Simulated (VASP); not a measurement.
# CaP3 (Fm-3m) in VASP: a series of runs

CaP3 is run at these levels: PBE; tasks: single point, relaxation of cell and atoms.

Everything below comes from runs of VASP 6.6.1. Logs are shortened: lines on timing, memory, paths and dates and some standing lists are left out, and cuts for length are marked.

## (1) The cell of the first run

It takes space group Fm-3m (No. 225, cubic). The conventional cell has a = 6.695 Å, b = 6.695 Å, c = 6.695 Å, α = 90.00°, β = 90.00°, γ = 90.00°. Within 3.8 Å of Ca (site symmetry m-3m) lie 14 P at 2.90 to 3.35 Å. P (site symmetry -43m) has 4 Ca at 2.90 Å and 10 P at 2.90 to 3.35 Å within 3.8 Å. Within 3.8 Å of P (site symmetry m-3m) lie 8 P at 2.90 Å and 6 Ca at 3.35 Å.

The cell was generated, and may not be a known phase.

## (2) Single point, PBE

INCAR reads:

```
SYSTEM = CaP3
PREC = Accurate
ENCUT = 520
EDIFF = 1E-6
ISMEAR = 0
SIGMA = 0.1
LREAL = .FALSE.
LASPH = .TRUE.
NELM = 100
ALGO = Normal
ISIF = 2
LWAVE = .FALSE.
LCHARG = .TRUE.
GGA = PE
LELF = .TRUE.
LVHAR = .TRUE.
NBANDS = 20
```

KPOINTS reads:

```
regular mesh
0
G
  12 12 12
  0 0 0
```

POSCAR reads:

```
CaP3
1.0
    0.0000000000      3.3476201238      3.3476201238
    3.3476201238      0.0000000000      3.3476201238
    3.3476201238      3.3476201238      0.0000000000
Ca P
1 3
Direct
    0.0000000000      0.0000000000      0.0000000000
    0.2500000000      0.2500000000      0.2500000000
    0.7500000000      0.7500000000      0.7500000000
    0.5000000000      0.5000000000      0.5000000000
```

Potentials or basis: VASP PAW PBE potentials, release 64 (Ca_sv, P).

Started as:

```bash
cat potpaw_PBE.64/Ca_sv/POTCAR potpaw_PBE.64/P/POTCAR > POTCAR
mpirun -np 1 vasp_std > vasp.out
```

OUTCAR:

```text
SYSTEM = CaP3
   PREC = Accurate
   ENCUT = 520
   EDIFF = 1E-6
   ISMEAR = 0
   LREAL = .FALSE.
   LASPH = .TRUE.
   NELM = 100
   ISIF = 2
   GGA = PE

 ion  position               nearest neighbor table
   1  0.000  0.000  0.000-   3 2.90   3 2.90   2 2.90   2 2.90   3 2.90   2 2.90   3 2.90   2 2.90

   2  0.250  0.250  0.250-   1 2.90   1 2.90   4 2.90   4 2.90   4 2.90   4 2.90   1 2.90   1 2.90

   3  0.750  0.750  0.750-   4 2.90   4 2.90   1 2.90   1 2.90   4 2.90   1 2.90   4 2.90   1 2.90

   4  0.500  0.500  0.500-   2 2.90   2 2.90   3 2.90   3 2.90   3 2.90   3 2.90   2 2.90   2 2.90

  LATTYP: Found a face centered cubic cell.
 ALAT       =     6.6952402476

  Lattice vectors:

 A1 = (   0.0000000000,   3.3476201238,   3.3476201238)
 A2 = (   3.3476201238,   0.0000000000,   3.3476201238)
 A3 = (   3.3476201238,   3.3476201238,   0.0000000000)

Analysis of symmetry for initial positions (statically):
=====================================================================
 Subroutine PRICEL returns:
 Original cell was already a primitive cell.

 Routine SETGRP: Setting up the symmetry group for a
 face centered cubic supercell.

 Subroutine GETGRP returns: Found 48 space group operations
 (whereof 48 operations were pure point group operations)
 out of a pool of 48 trial point group operations.

The static configuration has the point symmetry O_h .

Analysis of symmetry for dynamics (positions and initial velocities):
=====================================================================
 Subroutine PRICEL returns:
 Original cell was already a primitive cell.

 Routine SETGRP: Setting up the symmetry group for a
 face centered cubic supercell.

 Subroutine GETGRP returns: Found 48 space group operations
 (whereof 48 operations were pure point group operations)
 out of a pool of 48 trial point group operations.

The dynamic configuration has the point symmetry O_h .

 Subroutine INISYM returns: Found 48 space group operations
 (whereof 48 operations are pure point group operations),
 and found     1 'primitive' translations

----------------------------------------------------------------------------------------

                                     Primitive cell

  volume of cell :      75.0306

  direct lattice vectors                    reciprocal lattice vectors
     0.000000000  3.347620124  3.347620124    -0.149359838  0.149359838  0.149359838
     3.347620124  0.000000000  3.347620124     0.149359838 -0.149359838  0.149359838
     3.347620124  3.347620124  0.000000000     0.149359838  0.149359838 -0.149359838

  length of vectors
     4.734249781  4.734249781  4.734249781     0.258698828  0.258698828  0.258698828

  position of ions in fractional coordinates (direct lattice)
     0.000000000  0.000000000  0.000000000
     0.250000000  0.250000000  0.250000000
     0.750000000  0.750000000  0.750000000
     0.500000000  0.500000000  0.500000000

  ion indices of the primitive-cell ions
   primitive index   ion index
                 1           1
                 2           2
                 3           3
                 4           4

----------------------------------------------------------------------------------------

 KPOINTS: regular mesh

Automatic generation of k-mesh.
 Grid dimensions read from file:
 generate k-points for:   12   12   12

 Generating k-lattice:

  Cartesian coordinates                     Fractional coordinates (reciprocal lattice)
    -0.012446653  0.012446653  0.012446653     0.083333333  0.000000000  0.000000000
     0.012446653 -0.012446653  0.012446653     0.000000000  0.083333333  0.000000000
     0.012446653  0.012446653 -0.012446653     0.000000000  0.000000000  0.083333333

  Length of vectors
     0.021558236  0.021558236  0.021558236

  Shift w.r.t. Gamma in fractional coordinates (k-lattice)
     0.000000000  0.000000000  0.000000000

 Subroutine IBZKPT returns following result:
 ===========================================

 Found     72 irreducible k-points:

 Following reciprocal coordinates:
            Coordinates               Weight
  0.000000  0.000000  0.000000      1.000000
  0.083333  0.000000  0.000000      8.000000
  0.166667  0.000000  0.000000      8.000000
  0.250000  0.000000  0.000000      8.000000
  0.333333  0.000000  0.000000      8.000000
  0.416667  0.000000  0.000000      8.000000
[... 16 lines left out ...]
  0.500000  0.166667  0.000000     24.000000
 -0.416667  0.166667  0.000000     24.000000
 [... further k-points ...]
   k-points           NKPTS =     72   k-points in BZ     NKDIM =     72   number of bands    NBANDS=     20
   number of dos      NEDOS =    301   number of ions     NIONS =      4
   total plane-waves  NPLWV =  46656
   dimension x,y,z NGX =    36 NGY =   36 NGZ =   36
   dimension x,y,z NGXF=    72 NGYF=   72 NGZF=   72
   ions per type =               1   3
   NGX,Y,Z   is equivalent  to a cutoff of  12.64, 12.64, 12.64 a.u.
   NGXF,Y,Z  is equivalent  to a cutoff of  25.28, 25.28, 25.28 a.u.
 SYSTEM =  CaP3
   PREC   = accura    normal or accurate (medium, high low for compatibility)
   ISTART =      0    job   : 0-new  1-cont  2-samecut
   ICHARG =      2    charge: 1-file 2-atom 10-const
   ISPIN  =      1    spin polarized calculation?
   LNONCOLLINEAR =      F non collinear calculations
   LSORBIT =      F    spin-orbit coupling
   LASPH  =      T    aspherical Exc in radial PAW
   ENCUT  =  520.0 eV  38.22 Ry    6.18 a.u.   8.80  8.80  8.80*2*pi/ulx,y,z
   NELM   =    100;   NELMIN=  2; NELMDL= -5     # of ELM steps
   EDIFF  = 0.1E-05   stopping-criterion for ELM
   LREAL  =      F    real-space projection
   EDIFFG = 0.1E-04   stopping-criterion for IOM
   NSW    =      0    number of steps for IOM
   IBRION =     -1    ionic relax: 0-MD 1-quasi-New 2-CG
   NFREE  =      0    steps in history (QN), initial steepest desc. (CG)
   ISIF   =      2    stress and relaxation
   ISYM   =      2    0-nonsym 1-usesym 2-fastsym
   POTIM  = 0.5000    time-step for ionic-motion
   TEBEG  =    0.0;   TEEND  =   0.0 temperature during run
   PSTRESS=    0.0 pullay stress
   NELECT =      25.0000    total number of electrons
   NUPDOWN=      -1.0000    fix difference up-down
   EMIN   =  10.00;   EMAX   =-10.00  energy-range for DOS
   EFERMI =   0.00;   METHOD = LEGACY
   ISMEAR =     0;   SIGMA  =   0.10  broadening in eV -4-tet -1-fermi 0-gaus
   EFERMI_NEDOS =   21; number of points for ismear=-14 and -15
   IALGO  =     38    algorithm
   IMIX   =      4    mixing-type and parameters
     AMIX     =   0.40;   BMIX     =  1.00
     AMIX_MAG =   1.60;   BMIX_MAG =  1.00
  volume/ion in A,a.u.               =      18.76       126.58
  Fermi-wavevector in a.u.,A,eV,Ry     =   1.134946  2.144738 17.525708  1.288103
  Thomas-Fermi vector in A             =   2.271651
   LORBIT       =      0    0 simple, 1 ext, 2 COOP (PROOUT), +10 PAW based schemes
   GGA     = PE    functional components
   LHFCALC =     F    Hartree Fock is set to
   AEXX    =    0.0000 exact exchange contribution
   IVDW    =     0    specifies the selected vdW correction
   LEPSILON=     F    determine dielectric tensor
   LRPA    =     F    only Hartree local field effects (RPA)
 non-spin polarized calculation
 Gauss-broadening in eV      SIGMA  =   0.10
  energy-cutoff  :      520.00
  volume of cell :       75.03
 maximum number of plane-waves:      2044
   NGX = 17   NGY = 17   NGZ = 17

 number of electron      25.0000000 magnetization

 Free energy of the ion-electron system (eV)
  ---------------------------------------------------
  ext. energy  EPLUGINS =         0.00000000
  ---------------------------------------------------
  free energy    TOTEN  =       -17.33615671 eV

  energy without entropy =      -17.32538663  energy(sigma->0) =      -17.33077167

 E-fermi :   6.3789     XC(G=0): -10.4038

 val. band max:        6.3696695747   @ k =   0.5000   0.4167   0.0000
 cond. band min:       6.3880442989   @ k =  -0.4167   0.4167   0.0833
 fundamental gap:      0.0183747241
 Fermi energy:         6.3788791045

 k-point     1 :       0.0000    0.0000    0.0000
  band No.  band energies     occupation
      1     -34.0117      2.00000
      2     -15.0945      2.00000
      3     -15.0945      2.00000
      4     -15.0945      2.00000
      5      -6.7633      2.00000
      6      -1.7146      2.00000
[... 12 lines left out ...]
     19      12.7178      0.00000
     20      12.7178      0.00000

 k-point     2 :       0.0833    0.0000    0.0000
  band No.  band energies     occupation
      1     -34.0116      2.00000
      2     -15.0985      2.00000
      3     -15.0949      2.00000
      4     -15.0949      2.00000
      5      -6.7009      2.00000
      6      -1.8188      2.00000
[... 12 lines left out ...]
     19      12.7073      0.00000
     20      12.7122      0.00000

 k-point     3 :       0.1667    0.0000    0.0000
  band No.  band energies     occupation
      1     -34.0113      2.00000
      2     -15.1093      2.00000
      3     -15.0961      2.00000
      4     -15.0961      2.00000
      5      -6.5174      2.00000
      6      -2.1201      2.00000
[... 12 lines left out ...]
     19      12.6882      0.00000
     20      12.6925      0.00000

 k-point     4 :       0.2500    0.0000    0.0000
  band No.  band energies     occupation
      1     -34.0109      2.00000
      2     -15.1239      2.00000
      3     -15.0976      2.00000
      4     -15.0976      2.00000
      5      -6.2236      2.00000
      6      -2.6077      2.00000
[... 429 lines left out ...]
 k-point    23 :       0.5000    0.1667    0.0000
  band No.  band energies     occupation
      1     -34.0099      2.00000
      2     -15.1460      2.00000
      3     -15.1093      2.00000
      4     -15.1033      2.00000
      5      -5.1190      2.00000
      6      -3.8414      2.00000
[... 12 lines left out ...]
     19      11.5679      0.00000
     20      11.8422      0.00000

 k-point    24 :      -0.4167    0.1667    0.0000
  band No.  band energies     occupation
      1     -34.0098      2.00000
      2     -15.1463      2.00000
      3     -15.1111      2.00000
      4     -15.1024      2.00000
      5      -5.0354      2.00000
      6      -3.9372      2.00000
[... 12 lines left out ...]
     19      11.3908      0.00000
     20      11.8700      0.00000

 [... further k-points ...]

------------------------ aborting loop because EDIFF is reached ----------------------------------------

  FORCE on cell =-STRESS in cart. coord.  units (eV):
  Direction    XX          YY          ZZ          XY          YZ          ZX
  --------------------------------------------------------------------------------------
  -------------------------------------------------------------------------------------
  Total        0.0453980      0.0453980      0.0453980     -0.0000000      0.0000000     -0.0000000
  in kB        0.9694134      0.9694134      0.9694134     -0.0000000      0.0000000     -0.0000000
  external PRESSURE =       0.9694134 kB  Pullay stress =       0.0000000 kB

 VOLUME and BASIS-vectors are now :
 -----------------------------------------------------------------------------
  energy-cutoff  :      520.00
  volume of cell :       75.03
      direct lattice vectors                 reciprocal lattice vectors
     0.000000000  3.347620124  3.347620124    -0.149359838  0.149359838  0.149359838
     3.347620124  0.000000000  3.347620124     0.149359838 -0.149359838  0.149359838
     3.347620124  3.347620124  0.000000000     0.149359838  0.149359838 -0.149359838

 POSITION                                       TOTAL-FORCE (eV/Angst)
 -----------------------------------------------------------------------------------
      0.00000      0.00000      0.00000         0.000000      0.000000      0.000000
      1.67381      1.67381      1.67381         0.000000      0.000000      0.000000
      5.02143      5.02143      5.02143        -0.000000     -0.000000     -0.000000
      3.34762      3.34762      3.34762         0.000000      0.000000      0.000000
 -----------------------------------------------------------------------------------
    total drift:                               -0.000000      0.000000      0.000000

  FREE ENERGIE OF THE ION-ELECTRON SYSTEM (eV)
  ---------------------------------------------------
  free  energy   TOTEN  =       -17.3361567145 eV

  energy  without entropy=      -17.3253866299  energy(sigma->0) =      -17.33077167
```

It took 1.7 min on 1 thread of AMD EPYC 9R45 (Zen 5), shared host; peak memory 0.23 GiB.

What came out:

```yaml
Free_energy: -17.3362 eV
Pressure: 0.1 GPa
Band_gap_on_the_k_mesh: zero (an odd number of electrons rules out a gap without spin polarisation)
```

(Continued in part 2 of 2.)

The gap in the log of VASP goes by the Fermi energy; the results here count the filled bands.